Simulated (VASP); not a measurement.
Here is a VASP 6.6.1 calculation.

run.py

```python
from ase import Atoms
from ase.calculators.vasp import Vasp
from ase.dft.bandgap import bandgap

atoms = Atoms(
    ['Br', 'Br', 'Cu', 'K', 'K', 'F', 'F'],
    cell=[[5.029307, 0.0, 0.0], [0.0, 5.029307, 0.0], [0.0, 0.0, 6.634863]],
    scaled_positions=[[0.5, 0.0, 0.0], [0.0, 0.5, 0.0], [0.0, 0.0, 0.0], [0.5, 0.0, 0.5], [0.0, 0.5, 0.5], [0.5, 0.5, 0.5], [0.0, 0.0, 0.5]],
    pbc=True,
)
calc = Vasp(
    directory='calc',
    xc='pbesol',
    pp='PBE',
    setups='recommended',
    prec='Accurate',
    encut=520,
    ediff=1e-07,
    ismear=0,
    sigma=0.02,
    lreal=False,
    lasph=True,
    nelm=60,
    algo='Normal',
    isif=2,
    lwave=False,
    lcharg=False,
    kpts=[5, 5, 4],
    gamma=True,
    nbands=38,
)
atoms.calc = calc

print('energy (eV):', atoms.get_potential_energy())
print('free energy (eV):', atoms.get_potential_energy(force_consistent=True))
print('forces (eV/A):')
print(atoms.get_forces())
print('stress (eV/A^3, Voigt):', atoms.get_stress())
print('Fermi level (eV):', calc.get_fermi_level())
gap, top, bottom = bandgap(calc)
print('band gap (eV):', gap, 'from (spin, k, band)', top, 'to', bottom)
```

Potentials or basis: VASP PAW PBE potentials, release 64 (Br, Cu, K_sv, F).

Run with:

```bash
$ python run.py
```

Problem. Estimate the pressure.

Solution. -1.1 GPa.

Problem. Estimate the band gap on the k mesh.

Solution. None (metal or under the smearing width).

Stress tensor (GPa, compression positive):
```
-1.80  0.00  0.00
 0.00 -1.80  0.00
 0.00  0.00  0.39
```

Caveat: the PAW data sets were made with another functional, which shifts forces and pressure a little; an odd number of electrons without spin polarisation forces a metal; a magnetic or distorted state may lie lower; the run has no spin polarisation; semilocal functionals often make such compounds metallic where correlation or magnetic order opens a gap, which also shifts bond lengths. With open d or f shells a metallic result of PBEsol can be an artefact of self-interaction; +U or a hybrid may open a gap.

Run time: the PBEsol single point behind this (7 atoms in its input) took 3.1 min on one MPI rank of Intel Xeon Platinum 8375C (Ice Lake). The host was shared with other jobs.
